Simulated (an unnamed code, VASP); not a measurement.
# CdF2: VASP beside the unnamed code, part 3 of 3

Wanted: the spread between two codes on one cell, functional and k mesh. The cell is taken from a series of runs on this material, whose earlier steps may have relaxed, scaled, displaced or heated it; both programs get it as it stands.

VASP 6.6.1 and the unnamed code.

So far: Set-up; VASP: zone-centre phonons, PBE.

## (3) the unnamed code: zone-centre phonons, PBE

Level of this step: the unnamed code beside VASP: Kohn-Sham DFT, plane waves, PBE (unnamed code).

The unnamed code runs on its default PAW (the set named soft_2) files.

The same cell, functional and mesh now go to the unnamed code, which takes its cutoff from its data sets.

File input.yaml:

```yaml
crystal:
  lattice:
    - [0.0, 2.7269652449, 2.7269652449]
    - [2.7269652449, 0.0, 2.7269652449]
    - [2.7269652449, 2.7269652449, 0.0]
  atoms:
    - { symbol: Cd, position: [0.0, 0.0, 0.0] }
    - { symbol: F, position: [0.25, 0.25, 0.25] }
    - { symbol: F, position: [0.75, 0.75, 0.75] }
kpoints:
  mp_grid: { grid: [8, 8, 8] }
hamiltonian:
  xc: pbe
scf:
  occupations: { method: fixed }
output:
  eigenvalues: true
phonons:
  method: dfpt
  dielectric: true
  rigid_motions: translations
  qmesh: [4, 4, 4]
  temperatures: { t_max: 1000, t_step: 50 }
  qpath:
    path:
      - [[0.0, 0.0, 0.0], [0.5, 0.0, 0.5], [0.625, 0.25, 0.625]]
      - [[0.375, 0.375, 0.75], [0.0, 0.0, 0.0], [0.5, 0.5, 0.5], [0.5, 0.25, 0.75], [0.5, 0.0, 0.5]]
    npoints: 10
```

Run with:

```console
$ dft run input.yaml --threads 4 --pin off --max-ram 8192MiB --backend cpu --events-out ev --progress --plain --runs-dir out
```

Numbers of over 12 decimals in the logs are rounded to 6 here.

Output:

```text
Warning: phonons: the dynamical matrix that this run interpolates holds no multipole term above the dipole-dipole one, and a site of this crystal is no centre of inversion, so its interpolated transverse optical and acoustic branches and sound speeds can stay off near Gamma, and the density of states and the thermodynamics with them. What a run solves at a wave vector of phonons.qpoints, Gamma apart, where the deck admits one, is free of this, and under fd what a larger phonons.supercell samples
Engine: dft, aarch64-unknown-linux-gnu
Pseudopotentials: kind: paw
Pseudopotential: Cd, paw, valence charge 20, recommended cutoff 420 eV (normal), Cd.paw
Pseudopotential: F, paw, valence charge 7, recommended cutoff 420 eV (normal), F.paw
Functional definition: PBE
  parameter kappa = 0.804
  parameter beta = 0.066725
  exchange = pbe_x(kappa = kappa, mu = beta*pi^2/3)
  correlation = pbe_c(beta = beta)
Crystal: 3 atoms, lattice volume = 40.557 Å³
Basis set: ecut = 420 eV, 821 PW (Γ), exchange–correlation on 54×54×54 points (8 copies of the dense FFT grid, shifted against one another)
Bands: 21, of which v1, the nominal top of the filled ones, is band 17 counted from 1 (16 counted from 0)
Symmetry: 48 space group operations
k-points: 95 of 512 (irreducible under 4 space group operations, time reversal used)
Non-local potential: Cd, projectors of the file, l = 0: 3, l = 1: 2, l = 2: 2, l = 3: 1
Non-local potential: F, projectors of the file, l = 0: 2, l = 1: 2, l = 2: 1
PAW form: soft (Blöchl's): semilocal exchange-correlation on the pseudo side does not see the compensation charge
PAW one-centre angular grid: Cd, 590 points (default); XC on 64 Gauss nodes
PAW one-centre angular grid: F, 110 points (default); XC on 64 Gauss nodes
Initial density: superposition of atomic densities (neutral atoms: chi_scale 0, normalization atom), corrected by the library's trained network
Initial wavefunctions: pseudopotential atomic-orbital guess
Functional: x = pbe(κ = 0.804, μ = 0.219515), c = pbe(β = 0.066725)
SCF iter   1: F=—  HF=-9872.165393 eV  |F-HF|=—  |Δ(HF+E_count)|=         —  Δρ=4.86e-4  dr2=1.61e-5  ethr=1.77e-3  ⟨swp⟩=4.2  Hψ=7207  notcnv=0  defer=140
preconditioner: auto → none  [insulator: Δε(μ)=2.968 eV  Ē_g=16.283 eV  n_scr=14 (ndim 8)  ℏωp=29.7 eV  f_vac=0.137  ε∞_Penn≈4.3]
SCF iter   2: F=—  HF=-9872.166256 eV  |F-HF|=—  |Δ(HF+E_count)|=   8.63e-4  Δρ=2.88e-4  dr2=1.25e-5  ethr=4.72e-8  ⟨swp⟩=3.0  Hψ=5533  notcnv=0  defer=188
SCF iter   3: F=—  HF=-9872.166322 eV  |F-HF|=—  |Δ(HF+E_count)|=   6.57e-5  Δρ=1.60e-4  dr2=1.84e-6  ethr=3.69e-8  ⟨swp⟩=2.0  Hψ=3212  notcnv=0  defer=8
SCF iter   4: F=—  HF=-9872.166355 eV  |F-HF|=—  |Δ(HF+E_count)|=   3.30e-5  Δρ=7.16e-5  dr2=6.38e-7  ethr=5.42e-9  ⟨swp⟩=2.0  Hψ=3072  notcnv=0
SCF iter   5: F=—  HF=-9872.166360 eV  |F-HF|=—  |Δ(HF+E_count)|=   5.46e-6  Δρ=2.46e-5  dr2=1.49e-7  ethr=1.88e-9  ⟨swp⟩=2.0  Hψ=3050  notcnv=0  defer=13
SCF iter   6: F=—  HF=-9872.166360 eV  |F-HF|=—  |Δ(HF+E_count)|=   1.55e-7  Δρ=8.49e-6  dr2=2.26e-8  ethr=4.37e-10  ⟨swp⟩=2.0  Hψ=2570  notcnv=0  defer=15
SCF iter   7: F=-9872.166360 eV  HF=-9872.166360 eV  |F-HF|=4.37e-11  |Δ(HF+E_count)|=   1.27e-9  Δρ=4.14e-7  dr2=3.20e-11  ethr=1.00e-12  ⟨swp⟩=7.1  Hψ=12306  notcnv=0
SCF 1 converged in 7 iterations: F = -9872.166360 eV  dr2 = 3.20e-11
  greatest PAW one-centre occupation: 1.000 electrons in one spin orbital (limit 2), on the Cd atom at site 0 (counted from 0), in its partial waves of l = 1
DFPT response loops at Γ: preconditioner auto → none (the input reference at scf.mixing.eps_inf says where Resta's filter doesn't serve); β = 0.50; Broyden in place of MSR1
NSCF: frozen V_eff on 29 k-points
NSCF: frozen V_eff on 576 k-points
DFPT response loops at q = (0, 0, 0.25) (fractional): mixed as the last ones told, above
NSCF: frozen V_eff on 300 k-points
DFPT response loops at q = (0, 0, -0.5) (fractional): preconditioner auto → Resta (q_TF=auto, 2.649 Å⁻¹)  ε∞=4.5 (no band partly filled); β = 1.00, the filter's whole step (`scf.mixing.beta` (0.50) is not read by the response loops at its default; to damp them type it under 1.00, their step now; it binds the ground state too); Broyden in place of MSR1
NSCF: frozen V_eff on 328 k-points
DFPT response loops at q = (0, 0.25, 0.25) (fractional): preconditioner auto → none (the input reference at scf.mixing.eps_inf says where Resta's filter doesn't serve); β = 0.50; Broyden in place of MSR1
NSCF: frozen V_eff on 1024 k-points
DFPT response loops at q = (0, 0.25, -0.5) (fractional): preconditioner auto → Resta (q_TF=auto, 2.649 Å⁻¹)  ε∞=4.5 (no band partly filled); β = 1.00, the filter's whole step (`scf.mixing.beta` (0.50) is not read by the response loops at its default; to damp them type it under 1.00, their step now; it binds the ground state too); Broyden in place of MSR1
NSCF: frozen V_eff on 576 k-points
DFPT response loops at q = (0, 0.25, -0.25) (fractional): preconditioner auto → none (the input reference at scf.mixing.eps_inf says where Resta's filter doesn't serve); β = 0.50; Broyden in place of MSR1
NSCF: frozen V_eff on 190 k-points
[...]
E_paw        = -4487.721344  (= ΣΔE_a)
  E_vpaw       = -677.770788  (= ΣTr[D̂ρ^β])
  E_aug_tail   = 0.004109  (compensation charges beyond the density's cutoff)
  E_ewald      = -3747.994144
  E_smearing   = -0.000000  (= −TS)
  E_closure    = -0.000000  (closes the sum)
  Σ components = -9872.166360   (vs F -9872.166360, Δ=0.00e0)
--- Band table (eV; the first three rows and the last of 95) ---
  k-point 0: bands = [... 13 lower, 5.0126, 5.3580, 5.3580, 5.3580, 8.8697, 18.4245, 18.4245, 18.4245]
  k-point 1: bands = [... 13 lower, 4.8997, 5.2766, 5.3833, 5.3833, 9.4333, 17.7181, 18.6396, 18.6396]
  k-point 2: bands = [... 13 lower, 4.6257, 4.8007, 5.4291, 5.4291, 10.6941, 16.5520, 19.1924, 19.1924]
  k-point 94: bands = [... 13 lower, 4.4495, 4.4495, 5.3697, 5.9003, 13.6871, 17.2974, 17.3392, 17.3392]
--- Phonons (Γ-DFPT): 2 representative perturbations + reference, on 95 of 512 k-points (Σ response iterations 8) ---
  k mesh reduced under 4 symmetry operations, with k and −k counted as one. Each operation leaves every solved perturbation unchanged. A smaller set is not considered because the run solves the response to a homogeneous field
  ASR residual: 1.094e-4 → 0.000e0 eV/Å²; symmetrization residual: 3.373e-7 eV/Å²
  ASR residual per site (eV/Å²): 1.09e-4 1.07e-5 1.07e-5
  Γ frequencies (cm⁻¹): 0.00 0.00 0.00 202.65 202.65 202.65 292.81 292.81 292.81
  ε∞ (high-frequency dielectric tensor):
        2.855234    -0.000000     0.000000
        0.000000     2.855234     0.000000
        0.000000     0.000000     2.855234
  ε⁰ (static dielectric tensor: ions relaxed, cell fixed):
        9.242921    -0.000000    -0.000000
       -0.000000     9.242921    -0.000000
       -0.000000    -0.000000     9.242921
  ε⁰ − ε∞ (ionic part):
        6.387686    -0.000000    -0.000000
       -0.000000     6.387686    -0.000000
       -0.000000    -0.000000     6.387686
  softest optical mode at Γ: 202.65 cm⁻¹; the repairs (sum rule, projections) moved no ω² at Γ by more than (0.56 cm⁻¹)²
  Born effective charges Z* (e; rows j = field, columns β = displacement):
    site 0:
         2.47791   -0.00000    0.00000
         0.00000    2.47791    0.00000
         0.00000   -0.00000    2.47791
    site 1:
        -1.23895    0.00000   -0.00000
        -0.00000   -1.23895   -0.00000
         0.00000    0.00000   -1.23895
    site 2:
        -1.23895    0.00000   -0.00000
        -0.00000   -1.23895   -0.00000
         0.00000    0.00000   -1.23895
  Z* charge neutrality: 5.873e-5 e pre-enforcement
  k-mesh period / interband length: 30.9 Å / 1.37 Å = 22.54 at k = (0.0000, 0.0000, 0.0000), direct gap 3.512 eV — 14 or more, which is no proof of convergence
  optical modes at Γ without the LO–TO term, one row a degenerate level:
      ω (cm⁻¹)  modes    IR ((D/Å)²/amu)
        202.65      3            14.9646
        292.81      3             0.0000
  optical modes at Γ + LO–TO along q̂ = [1.0000, 0.0000, 0.0000]:
      ω (cm⁻¹)  modes    IR ((D/Å)²/amu)
        202.65      2             9.9764
        292.81      3             0.0000
        364.61      1             4.9882
  optical modes at Γ + LO–TO along q̂ = [0.0000, 1.0000, 0.0000]:
      ω (cm⁻¹)  modes    IR ((D/Å)²/amu)
        202.65      2             9.9764
        292.81      3             0.0000
        364.61      1             4.9882
  optical modes at Γ + LO–TO along q̂ = [0.0000, 0.0000, 1.0000]:
      ω (cm⁻¹)  modes    IR ((D/Å)²/amu)
        202.65      2             9.9764
        292.81      3             0.0000
        364.61      1             4.9882
--- Phonons (arbitrary-q DFPT): 8 irreducible q on the 4×4×4 mesh ---
  q = [0.0000, 0.0000, 0.0000] (star 1, of the zone-centre solve; hermiticity 1.42e-7, symmetrization 7.82e-9): -0.00 0.00 0.00 202.65 202.65 202.65 292.81 292.81 292.81
  q = [0.0000, 0.0000, 0.2500] (star 8, 2 solved perturbations on 288 of 512 k-point pairs; hermiticity 8.24e-7, symmetrization 1.39e-12): 59.98 59.98 111.87 216.61 216.61 283.86 283.86 289.55 351.38
  q = [0.0000, 0.0000, -0.5000] (star 4, 2 solved perturbations on 150 of 512 k-point pairs; hermiticity 8.54e-7, symmetrization 1.94e-12): 81.88 81.88 168.14 240.53 240.53 266.03 266.03 286.02 332.95
  q = [0.0000, 0.2500, 0.2500] (star 6, 4 solved perturbations in 528 linear systems a pass and spin channel, the states on 164 of 512 k-point pairs; hermiticity 6.66e-7, symmetrization 1.01e-12): 52.34 52.34 138.59 172.96 172.96 220.10 316.32 316.32 373.68
  q = [0.0000, 0.2500, -0.5000] (star 24, 4 solved perturbations in 1600 linear systems a pass and spin channel, the states on 512 of 512 k-point pairs; hermiticity 9.57e-7, symmetrization 3.46e-13): 87.38 112.35 146.13 164.22 173.53 202.10 314.26 321.63 369.36
  q = [0.0000, 0.2500, -0.2500] (star 12, 4 solved perturbations in 904 linear systems a pass and spin channel, the states on 288 of 512 k-point pairs; hermiticity 9.87e-7, symmetrization 4.81e-13): 83.97 87.33 146.40 155.37 227.15 257.87 276.20 314.34 359.98
  q = [0.0000, -0.5000, -0.5000] (star 3, 4 solved perturbations in 308 linear systems a pass and spin channel, the states on 95 of 512 k-point pairs; hermiticity 9.71e-7, symmetrization 8.98e-13): 75.92 100.68 100.68 122.10 122.10 185.08 335.52 335.52 386.00
  q = [0.2500, -0.5000, -0.2500] (star 6, 4 solved perturbations in 502 linear systems a pass and spin channel, the states on 164 of 512 k-point pairs; hermiticity 1.09e-6, symmetrization 3.38e-12): 99.74 103.94 104.02 145.66 145.66 263.21 263.21 348.18 375.15
  sum rule: each row above includes the acoustic sum rule's correction from the zone centre's row sums; it moved no ω² by more than (0.51 cm⁻¹)²
  mesh force constants: q→R imaginary residual 4.33e-18; ASR residual 1.094e-4 → 0.000e0 eV/Å²; symmetrization residual 4.441e-15 eV/Å²
  interpolated dispersion: 63 rows × 9 modes
  density of states and harmonic sums: on the 20×20×20 q-mesh, interpolated from the force constants of a 4×4×4 supercell (with the dipole–dipole term)
  largest difference from the sums on the solved wave vectors: F 1.21e-2 eV, S 1.61e-5 and C_V 3.99e-6 eV/K
  zero-point energy: 0.116370 eV/cell   skipped modes (ω ≤ 0): 3   left out of the sums: 4.17e-5 of the cell's modes: C_V's classical limit lies that fraction below 3 k_B per atom; for a crystal, a wire or a layer, F and S can be off by more, and a phonons.interpolated_qmesh denser along its periods is the remedy for the sampling
[key lines of the parts left out:]
SCF converged after 7 iterations
Free energy (F): -9872.166360 eV
Fermi energy:    5.900328 eV
```

Run time: 2.2 min. Hardware: 4 threads of Arm Neoverse V1, shared host; peak memory 1.2 GiB.

## (4) Differences

Known differences besides the potentials themselves: fixed occupations in the unnamed code, narrow Gaussian smearing in VASP; VASP's run holds the zone centre alone; the data sets hold 34 valence electrons in the unnamed code (on its default PAW (the set named soft_2) files) and 26 in VASP; the cutoff is 420 eV in the unnamed code and 600 eV in VASP. Total energies have different zeros and are not compared.

The two programs side by side:

```
                                     quantity  unnamed  VASP  difference
                                        ε∞ xx    2.86   2.81     +1.58 %
                                        ε∞ yy    2.86   2.81     +1.58 %
                                        ε∞ zz    2.86   2.81     +1.58 %
Born charge of Cd1 (mean of the diagonal) (e)    2.48   2.45       +0.03
 Born charge of F2 (mean of the diagonal) (e)   -1.24  -1.22       -0.02
                   optical mode 1 to 3 (cm⁻¹)   202.7  212.8     -4.78 %
                   optical mode 4 to 6 (cm⁻¹)   292.8  295.1     -0.78 %
```

Modes are paired by rising frequency, not by their patterns, so a pair may set unlike modes beside each other; they are those without the splitting of longitudinal modes.

## (5) Results

- r.m.s. difference of the optical zone-centre modes, each program's sorted by frequency (zone-centre phonons, PBE): 7.4 cm⁻¹
- difference in optical mode 1 to 3 (zone-centre phonons, PBE): -4.8 %

What this shows: The r.m.s. difference of the optical zone-centre modes, each program's sorted by frequency is 7.4 cm⁻¹ (zone-centre phonons, PBE). The data sets hold unlike numbers of valence electrons (34 in the unnamed code and 26 in VASP), so part of the differences may come from the potentials. Among the rows given in per cent, the largest difference of the zone-centre phonons, PBE pair is in optical mode 1 to 3, -4.8 %. Such differences can come from data sets, numerical settings and the points named under the comparisons, not from the functional's error against experiment.

[Lines on the potential files, build, host, timing and source positions are cut from VASP's logs without a mark.]

[Logs are printed without paths, hosts, clocks, repeated set-up lines and the standing remarks that a program may print on its own settings, such as how far it seeks lower states.]

[Hosts, paths, dates, database ids (printed as entryN), source tags and the programs' standing remarks are cut or masked in the printed files.]

[VASP runs that did not converge can be left out without a line of their own.]
